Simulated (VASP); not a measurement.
# TiC (Khamrabaevite) under strain, part 2 of 5

How does the pressure of TiC (Khamrabaevite) answer to a change of volume? The bands are shown for each cell. All runs use PBE. Left out of this account: at least 1 further run (fields: a reference on another mesh). The start is a cell from a database of measured crystal structures.

VASP 6.6.1; PBE; plane waves and PAW (Ti_sv, C).

So far, pressure (GPa): step 2 (bands, cell as listed) 1.09.

**3. Bands, volume times 1.04**

The cell is expanded evenly, with fractional positions held.

INCAR reads:

```
SYSTEM = TiC
PREC = Accurate
ENCUT = 520
EDIFF = 1E-06
NELM = 100
ISMEAR = -1
SIGMA = 0.05
LREAL = .FALSE.
ALGO = Normal
GGA = PE
NBANDS = 20
LASPH = .TRUE.
LORBIT = 11
LWAVE = .FALSE.
LCHARG = .FALSE.
KPAR = 2
```

POSCAR reads:

```
TiC
1.0
    0.0000000000      2.1924769499      2.1924769499
    2.1924769499      0.0000000000      2.1924769499
    2.1924769499      2.1924769499      0.0000000000
Ti C
1 1
Direct
    0.0000000000      0.0000000000      0.0000000000
    0.5000000000      0.5000000000      0.5000000000
```

KPOINTS reads:

```
Automatic mesh
0
Gamma
15 15 15
0 0 0
```

KPOINTS_OPT reads:

```
Line mode
16
Line-mode
Reciprocal
  0.00000000   0.00000000   0.00000000 GAMMA
  0.50000000   0.00000000   0.50000000 X

  0.50000000   0.00000000   0.50000000 X
  0.50000000   0.25000000   0.75000000 W

  0.50000000   0.25000000   0.75000000 W
  0.37500000   0.37500000   0.75000000 K

  0.37500000   0.37500000   0.75000000 K
  0.00000000   0.00000000   0.00000000 GAMMA

  0.00000000   0.00000000   0.00000000 GAMMA
  0.50000000   0.50000000   0.50000000 L

  0.50000000   0.50000000   0.50000000 L
  0.62500000   0.25000000   0.62500000 U

  0.62500000   0.25000000   0.62500000 U
  0.50000000   0.25000000   0.75000000 W

  0.50000000   0.25000000   0.75000000 W
  0.50000000   0.50000000   0.50000000 L

  0.50000000   0.50000000   0.50000000 L
  0.37500000   0.37500000   0.75000000 K

  0.62500000   0.25000000   0.62500000 U
  0.50000000   0.00000000   0.50000000 X
```

The projector-augmented-wave data sets are Ti_sv and C (PBE family, release 64).

The run is started by

```
$ mpirun -np 2 vasp_std
```

Output:

```text
[... set-up lines as in an earlier step ...]
 entering main loop
       N       E                     dE             d eps       ncg     rms          rms(c)
DAV:   1     0.126318269636E+03    0.12632E+03   -0.71855E+03  4824   0.945E+02
DAV:   2    -0.161944875552E+02   -0.14251E+03   -0.13113E+03  4916   0.275E+02
DAV:   3    -0.241976188845E+02   -0.80031E+01   -0.78451E+01  5832   0.648E+01
DAV:   4    -0.243983444513E+02   -0.20073E+00   -0.20041E+00  5604   0.983E+00
DAV:   5    -0.244019728935E+02   -0.36284E-02   -0.36283E-02  5612   0.125E+00    0.176E+01
DAV:   6    -0.194985346073E+02    0.49034E+01   -0.48943E+00  6348   0.419E+01    0.751E+00
DAV:   7    -0.187440459672E+02    0.75449E+00   -0.13937E+00  5812   0.166E+01    0.468E+00
DAV:   8    -0.187192639211E+02    0.24782E-01   -0.12444E-01  5788   0.260E+00    0.354E+00
DAV:   9    -0.186937805505E+02    0.25483E-01   -0.61126E-02  7500   0.358E+00    0.745E-01
DAV:  10    -0.186955674904E+02   -0.17869E-02   -0.11322E-02  5080   0.749E-01    0.704E-01
DAV:  11    -0.186929365955E+02    0.26309E-02   -0.36919E-03  5168   0.782E-01    0.412E-01
DAV:  12    -0.186917203067E+02    0.12163E-02   -0.75363E-04  6336   0.499E-01    0.155E-01
DAV:  13    -0.186916674394E+02    0.52867E-04   -0.11009E-04  5028   0.847E-02    0.788E-02
DAV:  14    -0.186916504708E+02    0.16969E-04   -0.40656E-05  5892   0.459E-02    0.114E-02
DAV:  15    -0.186916491192E+02    0.13516E-05   -0.21273E-06  5284   0.180E-02    0.678E-03
DAV:  16    -0.186916488961E+02    0.22312E-06   -0.52812E-07  3324   0.795E-03
   1 F= -.18691649E+02 E0= -.18690140E+02  d E =-.301733E-02
 Start KPOINTS_OPT (optional k-point list driver)
k-point batch [1-120\160]
       N       E                     dE             ncg
DAV:   1    -0.688882717436E+04   -0.78428E+05     4852
DAV:   2    -0.232246432039E+05   -0.16336E+05     4920
DAV:   3    -0.240919378607E+05   -0.86729E+03     6088
DAV:   4    -0.241103253617E+05   -0.18388E+02     5488
DAV:   5    -0.241105736024E+05   -0.24824E+00     5680
DAV:   6    -0.241105776596E+05   -0.40572E-02     5712
DAV:   7    -0.241105777414E+05   -0.81756E-04     5756
DAV:   8    -0.241105777430E+05   -0.15885E-05     4492
DAV:   9    -0.241105777431E+05   -0.18260E-06     3328
k-point batch [121-160\160]
       N       E                     dE             ncg
DAV:   1     0.438666781606E+05   -0.31441E+05     1600
DAV:   2     0.384508134755E+05   -0.54159E+04     1704
DAV:   3     0.381662707035E+05   -0.28454E+03     1972
DAV:   4     0.381611976936E+05   -0.50730E+01     1884
DAV:   5     0.381611343071E+05   -0.63386E-01     1908
DAV:   6     0.381611334340E+05   -0.87316E-03     1916
DAV:   7     0.381611334178E+05   -0.16211E-04     1948
DAV:   8     0.381611334175E+05   -0.29540E-06     1460
```

Wall time 29 s (2 MPI ranks of Intel Xeon Platinum 8259CL at 2.50GHz (Skylake/Cascade Lake), shared host); peak memory 0.37 GiB; 56 s of CPU time.

OUTCAR, selected parts (step 3):

```text
  LATTYP: Found a face centered cubic cell.
 ALAT       =     4.3849538998

The static configuration has the point symmetry O_h .

 Found    120 irreducible k-points:

   ENCUT  =  520.0 eV  38.22 Ry    6.18 a.u.   5.77  5.77  5.77*2*pi/ulx,y,z

   NELECT =      16.0000    total number of electrons

 E-fermi :   8.9750

 k-point     1 :       0.0000    0.0000    0.0000
  band No.  band energies     occupation
      1     -47.7108      2.00000
      2     -23.7525      2.00000
      3     -23.7525      2.00000
      4     -23.7525      2.00000
      5      -3.2378      2.00000
      6       9.6636      0.00000
      7       9.6636      0.00000
      8       9.6636      0.00000
      9      10.6161      0.00000
     10      10.6161      0.00000
    ...

 k-point     2 :       0.0667    0.0000    0.0000
  band No.  band energies     occupation
      1     -47.7082      2.00000
      2     -23.7718      2.00000
      3     -23.7543      2.00000
      4     -23.7543      2.00000
      5      -3.1419      2.00000
      6       9.1877      0.02804
      7       9.4203      0.00027
      8       9.4203      0.00027
      9       9.9675      0.00000
     10       9.9675      0.00000
    ...

  Total       -1.0657787     -1.0657787     -1.0657787      0.0000000      0.0000000     -0.0000000
  in kB      -81.0107226    -81.0107226    -81.0107226      0.0000000      0.0000000     -0.0000000
  external PRESSURE =     -81.0107226 kB  Pullay stress =       0.0000000 kB

  energy-cutoff  :      520.00
  volume of cell :       21.08
      direct lattice vectors                 reciprocal lattice vectors
     0.000000000  2.192476950  2.192476950    -0.228052569  0.228052569  0.228052569
     2.192476950  0.000000000  2.192476950     0.228052569 -0.228052569  0.228052569
     2.192476950  2.192476950  0.000000000     0.228052569  0.228052569 -0.228052569

 POSITION                                       TOTAL-FORCE (eV/Angst)
 -----------------------------------------------------------------------------------
      0.00000      0.00000      0.00000         0.000000     -0.000000      0.000000
      2.19248      2.19248      2.19248        -0.000000      0.000000     -0.000000
 -----------------------------------------------------------------------------------
    total drift:                                0.000000     -0.000000     -0.000000

  FREE ENERGIE OF THE ION-ELECTRON SYSTEM (eV)
  ---------------------------------------------------
  free  energy   TOTEN  =       -18.6916488961 eV

  energy  without entropy=      -18.6886315682  energy(sigma->0) =      -18.69014023

 total charge
# of ion       s       p       d       tot
------------------------------------------
    1        2.191   6.227   1.910  10.328
    2        0.892   1.483   0.000   2.375
--------------------------------------------------
tot          3.083   7.710   1.910  12.703

[... 4 parts as in an earlier step ...]

[... 6 further parts left out ...]
```

Numbers from this step:

| Property | Result |
| --- | --- |
| free energy (TOTEN) | -18.69 eV |
| energy at zero smearing | -18.69 eV |
| Fermi energy | 8.975 eV |
| pressure | -8.101 GPa |

The electronic bands at the labelled points (eV, zero at the Fermi level; # counts the bands kept in this run):

| point | #1 | #2 | #3 | #4 | #5 | #6 | #7 | #8 |
| --- | --- | --- | --- | --- | --- | --- | --- | --- |
| Γ | -12.21 | 0.69 | 0.69 | 0.69 | 1.64 | 1.64 | 1.64 | 1.64 |
| 0.53 of the way | -10.66 | -3.46 | -0.64 | -0.39 | -0.39 | 2.14 | 3.66 | 3.66 |
| X | -9.96 | -3.39 | -1.50 | -0.05 | -0.05 | 2.58 | 3.35 | 3.35 |
| 0.53 of the way | -9.68 | -3.33 | -2.39 | -1.68 | 1.30 | 3.28 | 3.35 | 3.92 |
| W | -9.41 | -3.06 | -3.06 | -2.61 | 2.68 | 2.68 | 3.35 | 4.81 |
| 0.47 of the way | -9.45 | -3.22 | -3.21 | -2.13 | 1.98 | 2.96 | 3.49 | 4.89 |
| K | -9.48 | -3.36 | -3.28 | -1.66 | 1.41 | 2.99 | 3.64 | 5.19 |
| 0.47 of the way | -10.30 | -3.51 | -2.23 | -2.08 | 1.64 | 2.72 | 3.57 | 4.29 |
| Γ | -12.21 | 0.69 | 0.69 | 0.69 | 1.64 | 1.64 | 1.64 | 1.64 |
| 0.53 of the way | -10.81 | -2.93 | -1.76 | -1.76 | 1.80 | 1.80 | 2.79 | 5.85 |
| L | -8.91 | -5.66 | -2.77 | -2.77 | 2.78 | 2.78 | 3.90 | 7.81 |
| 0.53 of the way | -9.14 | -4.84 | -2.91 | -2.38 | 2.35 | 2.78 | 3.65 | 6.17 |
| U | -9.48 | -3.36 | -3.28 | -1.66 | 1.41 | 2.99 | 3.64 | 5.19 |
| 0.47 of the way | -9.45 | -3.24 | -3.24 | -2.04 | 1.87 | 2.97 | 3.52 | 4.94 |
| W | -9.41 | -3.06 | -3.06 | -2.61 | 2.68 | 2.68 | 3.35 | 4.81 |
| 0.53 of the way | -9.14 | -4.82 | -2.88 | -2.43 | 2.50 | 2.67 | 3.63 | 6.21 |
| L | -8.91 | -5.66 | -2.77 | -2.77 | 2.78 | 2.78 | 3.90 | 7.81 |
| 0.47 of the way | -9.09 | -5.02 | -2.87 | -2.47 | 2.44 | 2.78 | 3.68 | 6.42 |
| K | -9.48 | -3.36 | -3.28 | -1.66 | 1.41 | 2.99 | 3.64 | 5.19 |
| jump to U | -9.48 | -3.36 | -3.28 | -1.66 | 1.41 | 2.99 | 3.64 | 5.19 |
| 0.53 of the way | -9.84 | -3.37 | -2.09 | -0.65 | 0.38 | 3.27 | 3.41 | 3.42 |
| X | -9.96 | -3.39 | -1.50 | -0.05 | -0.05 | 2.58 | 3.35 | 3.35 |

Of the projections kept (Ti, C), the largest for each band there, as a share of the weight inside these atoms' spheres; weight between the spheres isn't counted:

| point | #1 | #2 | #3 | #4 | #5 | #6 | #7 | #8 |
| --- | --- | --- | --- | --- | --- | --- | --- | --- |
| Γ | C 0.70 | Ti 1.00 | Ti 1.00 | Ti 1.00 | C 0.94 | C 0.94 | C 0.94 | Ti 1.00 |
| X | C 0.70 | C 0.61 | Ti 1.00 | C 0.81 | C 0.81 | Ti 1.00 | Ti 1.00 | Ti 1.00 |
| W | C 0.73 | Ti 0.56 | Ti 0.56 | Ti 0.54 | Ti 0.82 | Ti 0.82 | Ti 1.00 | Ti 0.89 |
| K | C 0.73 | Ti 0.60 | C 0.52 | Ti 0.54 | Ti 0.80 | Ti 1.00 | Ti 0.92 | Ti 0.81 |
| Γ | C 0.70 | Ti 1.00 | Ti 1.00 | Ti 1.00 | C 0.94 | C 0.94 | C 0.94 | Ti 1.00 |
| L | C 0.82 | Ti 0.59 | Ti 0.63 | Ti 0.63 | Ti 0.99 | Ti 0.99 | Ti 0.87 | Ti 0.64 |

The electronic bands as a text plot (rows in eV, shown from -8.0 to 1.6 only):

```
    1.4 |               *    ** ***  *         *             *
    1.0 |*         *           * * **                         *
    0.6 |*                      ****
    0.2 | **      *                *                           *
   -0.2 |  **  ***              *   *                           *
   -0.6 | *  **   *             *   *                          *
   -1.0 |     *                *     *
   -1.4 |  *   *** *          **                              * *
   -1.8 |         *     **    **     **       ***            *
   -2.2 |          **  *  *  *         *     *     **       *  *
   -2.6 |   *       ***    ** *         *****    **  *******
   -3.0 |            **   **          *    ****  ******* **** *
   -3.4 |    *  *****  ***   *                 **            ****
   -3.8 |     **         *                    *    *
   -4.2 |                 * *          *            *       *
   -4.6 |                  *                 *
   -5.0 |                               *   *        *     *
   -5.4 |                                * *          ** **
   -5.8 |                                 *             *
   -6.2 |
   -6.6 |
   -7.0 |
   -7.4 |
   -7.8 |
         Γ       X    W  K        Γ      L     U  W     L   K|U X
```

 The pressure is -8.10 GPa.

Of the bands kept, 4 cross the Fermi level on this path.

[end of part 2 of 5]

[Lines on the potential files, build, host, timing and source positions are cut from VASP's logs without a mark.]

[Logs are printed without paths, hosts, clocks, repeated set-up lines and the standing remarks that a program may print on its own settings, such as how far it seeks lower states.]

[Hosts, paths, dates, database ids (printed as entryN), source tags and the programs' standing remarks are cut or masked in the printed files.]

[A measured line is paired with the nearest computed mode of its activity, which favours agreement.]

[In band tables of VASP the shares of atoms and orbitals are scaled to a sum of 1 inside the atoms' spheres.]
